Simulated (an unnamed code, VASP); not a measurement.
# ZnSe (Stilleite) in two plane-wave programs, part 2 of 2

Wanted: the spread between two codes on one cell, functional and k mesh. The cell is taken from a series of runs on this material, whose earlier steps may have relaxed, scaled, displaced or heated it; both programs get it as it stands.

VASP 6.6.1 and the unnamed code.

So far: Starting point; VASP: zone-centre phonons, LDA.

## Step 3: unnamed code: zone-centre phonons, LDA

Level of this step: the unnamed code beside VASP: Kohn-Sham DFT, plane waves, LDA (unnamed code).

The unnamed code runs on its PAW soft_1 files.

The same cell, functional (in two slightly different forms) and mesh now go to the unnamed code, which takes its cutoff from its data sets.

Contents of input.yaml:

```yaml
crystal:
  lattice:
    - [-0.0611558408, 2.7781930934, 2.7781930934]
    - [2.7781930934, -0.0611558408, 2.7781930934]
    - [2.7781930934, 2.7781930934, -0.0611558408]
  atoms:
    - { symbol: Zn, position: [0.0019032834, 0.0019032834, 0.0019032834] }
    - { symbol: Se, position: [0.7480967166, 0.7480967166, 0.7480967166] }
kpoints:
  mp_grid: { grid: [12, 12, 12] }
hamiltonian:
  xc: lda
  pseudopotentials: { kind: paw, paw: { folder: soft_1 }, xc_functional: pbe }
scf:
  occupations: { method: fixed }
output:
  eigenvalues: true
phonons:
  method: dfpt
  dielectric: true
  rigid_motions: translations
```

On the command line:

```sh
$ dft run input.yaml --threads 4 --pin off --max-ram 10240MiB --backend cpu --events-out ev --progress --plain --runs-dir out
```

Numbers of over 12 decimals in the logs are rounded to 6 here.

Output:

```text
Engine: dft, aarch64-unknown-linux-gnu
Pseudopotentials: kind: paw
Pseudopotential: Zn, paw, valence charge 12, recommended cutoff 420 eV (normal), soft_1/Zn.paw
Pseudopotential: Se, paw, valence charge 16, recommended cutoff 420 eV (normal), soft_1/Se.paw
Functional definition: SPW92
  exchange = slater_x
  correlation = pw_c
Crystal: 2 atoms, lattice volume = 44.302 Å³
Basis set: ecut = 420 eV, 887 PW (Γ), exchange–correlation on 54×54×54 points (8 copies of the dense FFT grid, shifted against one another)
Bands: 18, of which v1, the nominal top of the filled ones, is band 14 counted from 1 (13 counted from 0)
Symmetry: 6 space group operations
k-points: 476 of 1728 (irreducible under 2 space group operations, time reversal used)
Non-local potential: Zn, projectors of the file, l = 0: 2, l = 1: 2, l = 2: 3, l = 3: 1
Non-local potential: Se, projectors of the file, l = 0: 2, l = 1: 2, l = 2: 3, l = 3: 1
PAW form: soft (Blöchl's): semilocal exchange-correlation on the pseudo side does not see the compensation charge
PAW frozen core: Zn, regenerated for the run's functional, and the local potential with it (the file was generated under x = pbe(κ = 0.804, μ = 0.219515), c = pbe(β = 0.066725))
PAW frozen core: Se, regenerated for the run's functional, and the local potential with it (the file was generated under x = pbe(κ = 0.804, μ = 0.219515), c = pbe(β = 0.066725))
PAW one-centre angular grid: Zn, 590 points (default); XC on 64 Gauss nodes
PAW one-centre angular grid: Se, 590 points (default); XC on 64 Gauss nodes
Initial density: superposition of atomic densities (chi_scale 0.1, normalization cell, long waves kept (reshape's long-wave potential 0.00 eV rms))
Initial wavefunctions: pseudopotential atomic-orbital guess
Functional: x = slater, c = lda
SCF iter   1: F=—  HF=-8631.199128 eV  |F-HF|=—  |Δ(HF+E_count)|=         —  Δρ=5.94e-2  dr2=1.00e0  ethr=3.10e-3  ⟨swp⟩=4.3  Hψ=41098  notcnv=0  defer=764
preconditioner: auto → none  [insulator: Δε(μ)=0.976 eV  Ē_g=12.889 eV  n_scr=14 (ndim 8)  ℏωp=23.7 eV  f_vac=0.046  ε∞_Penn≈4.4]
SCF iter   2: F=—  HF=-8630.942073 eV  |F-HF|=—  |Δ(HF+E_count)|=   2.57e-1  Δρ=2.65e-2  dr2=1.95e-1  ethr=3.10e-3  ⟨swp⟩=3.0  Hψ=18897  notcnv=0  defer=900
SCF iter   3: F=—  HF=-8630.854220 eV  |F-HF|=—  |Δ(HF+E_count)|=   8.79e-2  Δρ=1.15e-2  dr2=3.09e-2  ethr=6.97e-4  ⟨swp⟩=2.0  Hψ=17140  notcnv=0  defer=908
SCF iter   4: F=—  HF=-8630.846242 eV  |F-HF|=—  |Δ(HF+E_count)|=   7.98e-3  Δρ=2.77e-3  dr2=1.87e-3  ethr=1.10e-4  ⟨swp⟩=2.1  Hψ=17249  notcnv=0  defer=925
SCF iter   5: F=—  HF=-8630.846516 eV  |F-HF|=—  |Δ(HF+E_count)|=   2.74e-4  Δρ=1.03e-3  dr2=3.15e-4  ethr=6.69e-6  ⟨swp⟩=2.1  Hψ=13849  notcnv=0  defer=946
SCF iter   6: F=—  HF=-8630.846578 eV  |F-HF|=—  |Δ(HF+E_count)|=   6.18e-5  Δρ=6.52e-5  dr2=1.37e-6  ethr=1.13e-6  ⟨swp⟩=2.0  Hψ=16190  notcnv=0  defer=946
SCF iter   7: F=—  HF=-8630.846576 eV  |F-HF|=—  |Δ(HF+E_count)|=   1.96e-6  Δρ=2.49e-5  dr2=2.53e-7  ethr=4.91e-9  ⟨swp⟩=2.0  Hψ=15237  notcnv=0  defer=94
SCF iter   8: F=—  HF=-8630.846576 eV  |F-HF|=—  |Δ(HF+E_count)|=   9.70e-8  Δρ=7.63e-6  dr2=1.30e-8  ethr=9.05e-10  ⟨swp⟩=2.0  Hψ=12430  notcnv=0  defer=96
SCF iter   9: F=—  HF=-8630.846576 eV  |F-HF|=—  |Δ(HF+E_count)|=   2.68e-9  Δρ=1.25e-6  dr2=4.26e-10  ethr=4.63e-11  ⟨swp⟩=2.8  Hψ=16847  notcnv=0  defer=93
SCF iter  10: F=-8630.846576 eV  HF=-8630.846576 eV  |F-HF|=1.27e-11  |Δ(HF+E_count)|=  1.22e-10  Δρ=1.68e-7  dr2=7.00e-12  ethr=1.00e-12  ⟨swp⟩=8.5  Hψ=54124  notcnv=0
SCF 1 converged in 10 iterations: F = -8630.846576 eV  dr2 = 7.00e-12
  greatest PAW one-centre occupation: 1.000 electrons in one spin orbital (limit 2), on the Se atom at site 1 (counted from 0), in its partial waves of l = 2
NSCF: frozen V_eff on 5 k-points
DFPT response loops at Γ: preconditioner auto → none (the input reference at scf.mixing.eps_inf says where Resta's filter doesn't serve); β = 0.50; Broyden in place of MSR1
── the response to a field inside a basis, on 14×14×14 k-points: an SCF that follows is theirs, and a resumed run solves both again ──
Bands: 15, of which v1, the nominal top of the filled ones, is band 14 counted from 1 (13 counted from 0)
k-points: 280
Initial density: handed on by an earlier stage of this run
Initial wavefunctions: pseudopotential atomic-orbital guess (no wavefunctions were taken with the density)
Eigensolver: Dense (280 Hₖ)
SCF iter   1: F=—  HF=-8630.845127 eV  |F-HF|=—  |Δ(HF+E_count)|=         —  Δρ=1.35e-4  dr2=2.42e-6  ethr=1.00e-1
preconditioner: auto → none  [insulator: Δε(μ)=1.103 eV  Ē_g=9.551 eV  n_scr=14 (ndim 8)  ℏωp=23.7 eV  f_vac=0.099  ε∞_Penn≈7.1]
SCF iter   2: F=—  HF=-8630.845126 eV  |F-HF|=—  |Δ(HF+E_count)|=   1.39e-6  Δρ=1.46e-4  dr2=4.02e-6  ethr=8.63e-9
SCF iter   3: F=—  HF=-8630.845127 eV  |F-HF|=—  |Δ(HF+E_count)|=   1.16e-6  Δρ=1.01e-4  dr2=2.61e-6  ethr=8.63e-9
SCF iter   4: F=-8630.845125 eV  HF=-8630.845125 eV  |F-HF|=2.00e-8  |Δ(HF+E_count)|=   1.42e-6  Δρ=1.11e-5  dr2=2.90e-8  ethr=8.63e-9
SCF 1 converged in 4 iterations: F = -8630.845125 eV  dr2 = 2.90e-8
DFPT response loops at Γ: mixed as the last ones told, above
WARN: field response: ε∞ stands inside a basis, on 14×14×14 points; the force constants stand on the 12×12×12 k-mesh, whose period is 11.67 times the interband length at k = (0.0000, 0.0000, 0.0000), direct gap 1.010 eV, under 14: take them and everything formed from them as unconverged, and compare with a denser kpoints.mp_grid
SCF converged after 10 iterations
Free energy (F): -8630.846576 eV
Harris-Foulkes:  -8630.846576 eV  (|F-HF|=1.27e-11)
Internal energy: -8630.846576 eV  (E = F + TS)
E sigma→0 (E₀):  -8630.846576 eV
Fermi energy:    6.698332 eV
--- Per-component energies (eV) ---
  E_band       = -392.688738
  E_kinetic    = 259.844847
  E_local      = -4808.312739  (includes V_loc(G=0)·N_el)
  E_nonlocal   = 471.914114
  E_hartree    = 2221.689000
  E_xc         = -162.730375
  E_vxc        = -142.494375  (∫ρ·V_xc dr)
  E_paw        = -3871.199859  (= ΣΔE_a)
  E_vpaw       = -617.018006  (= ΣTr[D̂ρ^β])
  E_aug_tail   = -0.000658  (compensation charges beyond the density's cutoff)
  E_ewald      = -2745.825408
  E_core_change = 3.774503  (= ΣΔE_core)
  E_smearing   = -0.000000  (= −TS)
  E_closure    = -0.000000  (closes the sum)
  Σ components = -8630.846576   (vs F -8630.846576, Δ=0.00e0)
--- Band table (eV; the first three rows and the last of 476) ---
  k-point 0: bands = [... 10 lower, 0.2100, 6.5231, 6.5231, 6.6983, 7.7079, 12.1629, 12.1629, 12.5872]
  k-point 1: bands = [... 10 lower, 0.2095, 5.7344, 6.4507, 6.6110, 8.3655, 12.1395, 12.2930, 12.6710]
  k-point 2: bands = [... 10 lower, 0.2093, 4.5308, 6.2661, 6.4205, 9.0429, 12.3016, 12.6011, 12.9238]
  k-point 475: bands = [... 10 lower, 0.4031, 1.1902, 5.5507, 5.5507, 8.7362, 12.6970, 12.6970, 14.9332]
--- Phonons (Γ-DFPT): 2 representative perturbations + reference, on 476 of 1728 k-points (Σ response iterations 6) ---
  k mesh reduced under 2 symmetry operations, with k and −k counted as one. Each operation leaves every solved perturbation unchanged. A smaller set is not considered because the run solves the response to a homogeneous field
  ASR residual: 1.382e-4 → 0.000e0 eV/Å²; symmetrization residual: 1.193e-5 eV/Å²
  ASR residual per site (eV/Å²): 1.38e-4 8.62e-5
  Γ frequencies (cm⁻¹): 0.00 0.00 0.00 205.28 205.28 212.51
  ε∞ (high-frequency dielectric tensor):
        7.620664    -0.060939    -0.060939
       -0.060939     7.620664    -0.060939
       -0.060939    -0.060939     7.620664
  ε⁰ (static dielectric tensor: ions relaxed, cell fixed):
       10.548762    -0.230237    -0.230237
       -0.230237    10.548762    -0.230237
       -0.230237    -0.230237    10.548762
  ε⁰ − ε∞ (ionic part):
        2.928098    -0.169298    -0.169298
       -0.169298     2.928098    -0.169298
       -0.169298    -0.169298     2.928098
  softest optical mode at Γ: 205.28 cm⁻¹; the repairs (sum rule, projections) moved no ω² at Γ by more than (0.95 cm⁻¹)²
  Born effective charges Z* (e; rows j = field, columns β = displacement):
    site 0:
         2.01361   -0.03653   -0.03653
        -0.03653    2.01361   -0.03653
        -0.03653   -0.03653    2.01361
    site 1:
        -2.01361    0.03653    0.03653
         0.03653   -2.01361    0.03653
         0.03653    0.03653   -2.01361
  Z* charge neutrality: 7.955e-4 e pre-enforcement
  solved inside a basis spanned on kpoints, on 14×14×14 k-points transformed towards the longest dipole: ε∞ is read to err by 2.2e-2, Z* by 1.7e-2 e (field_mesh: kpoints solves on kpoints); Z* is corrected for what the basis lacks
  optical modes at Γ without the LO–TO term, one row a degenerate level:
      ω (cm⁻¹)  modes    IR ((D/Å)²/amu)
        205.28      2             5.4220
        212.51      1             2.4290
  optical modes at Γ + LO–TO along q̂ = [1.0000, 0.0000, 0.0000]:
      ω (cm⁻¹)  modes    IR ((D/Å)²/amu)
        205.28      1             2.7110
        210.00      1             2.5404
        244.40      1             2.5996
  optical modes at Γ + LO–TO along q̂ = [0.0000, 1.0000, 0.0000]:
      ω (cm⁻¹)  modes    IR ((D/Å)²/amu)
        205.28      1             2.7110
        210.00      1             2.5404
        244.40      1             2.5996
  optical modes at Γ + LO–TO along q̂ = [0.0000, 0.0000, 1.0000]:
      ω (cm⁻¹)  modes    IR ((D/Å)²/amu)
        205.28      1             2.7110
        210.00      1             2.5404
        244.40      1             2.5996
```

Run time: 62 s. Hardware: 4 threads of Arm Neoverse V2, shared host; peak memory 1.6 GiB.

The column dr2 measures how far the density is from self-consistency, as an energy; F and HF (Harris–Foulkes) agree once it is small.

## Step 4: Differences

Known differences besides the potentials themselves: fixed occupations in the unnamed code, narrow Gaussian smearing in VASP; VASP's response is taken on the typed mesh, the unnamed code refines its own for the field response alone; the data sets hold 28 valence electrons in the unnamed code (on its PAW soft_1 files) and 18 in VASP; the cutoff is 420 eV in the unnamed code and 500 eV in VASP; VASP's log shows a relativistic correction to its local exchange, the unnamed code's none. Total energies have different zeros and are not compared.

Both answers:

```csv
quantity,unnamed code,VASP,difference
ε∞ xx,7.62,7.67,-0.59 %
ε∞ yy,7.62,7.67,-0.59 %
ε∞ zz,7.62,7.67,-0.59 %
Born charge of Zn1 (mean of the diagonal) (e),2.01,2.02,0.00
Born charge of Se2 (mean of the diagonal) (e),-2.01,-2.02,0.00
optical mode 1 to 2 (cm⁻¹),205.3,207.5,-1.08 %
optical mode 3 (cm⁻¹),212.5,214.5,-0.92 %
```

Modes are paired by rising frequency, not by their patterns, so a pair may set unlike modes beside each other; they are those without the splitting of longitudinal modes.

## Step 5: What came out

```yaml
r_m_s_difference_of_the_optical_zone_centre_modes_each_program_s_sorted_by_frequency_zone_centre_phonons_lda: 2.1 cm⁻¹
difference_in_optical_mode_1_to_2_zone_centre_phonons_lda: -1.1 %
```

What this shows: The r.m.s. difference of the optical zone-centre modes, each program's sorted by frequency is 2.1 cm⁻¹ (zone-centre phonons, LDA). The data sets hold unlike numbers of valence electrons (28 in the unnamed code and 18 in VASP), so part of the differences may come from the potentials. Among the rows given in per cent, the largest difference of the zone-centre phonons, LDA pair is in optical mode 1 to 2, -1.1 %. How closely two codes agree says nothing of how well the functional describes the real material.

[Lines on the potential files, build, host, timing and source positions are cut from VASP's logs without a mark.]

[Logs are printed without paths, hosts, clocks, repeated set-up lines and the standing remarks that a program may print on its own settings, such as how far it seeks lower states.]

[Hosts, paths, dates, database ids (printed as entryN), source tags and the programs' standing remarks are cut or masked in the printed files.]

[VASP runs that did not converge can be left out without a line of their own.]
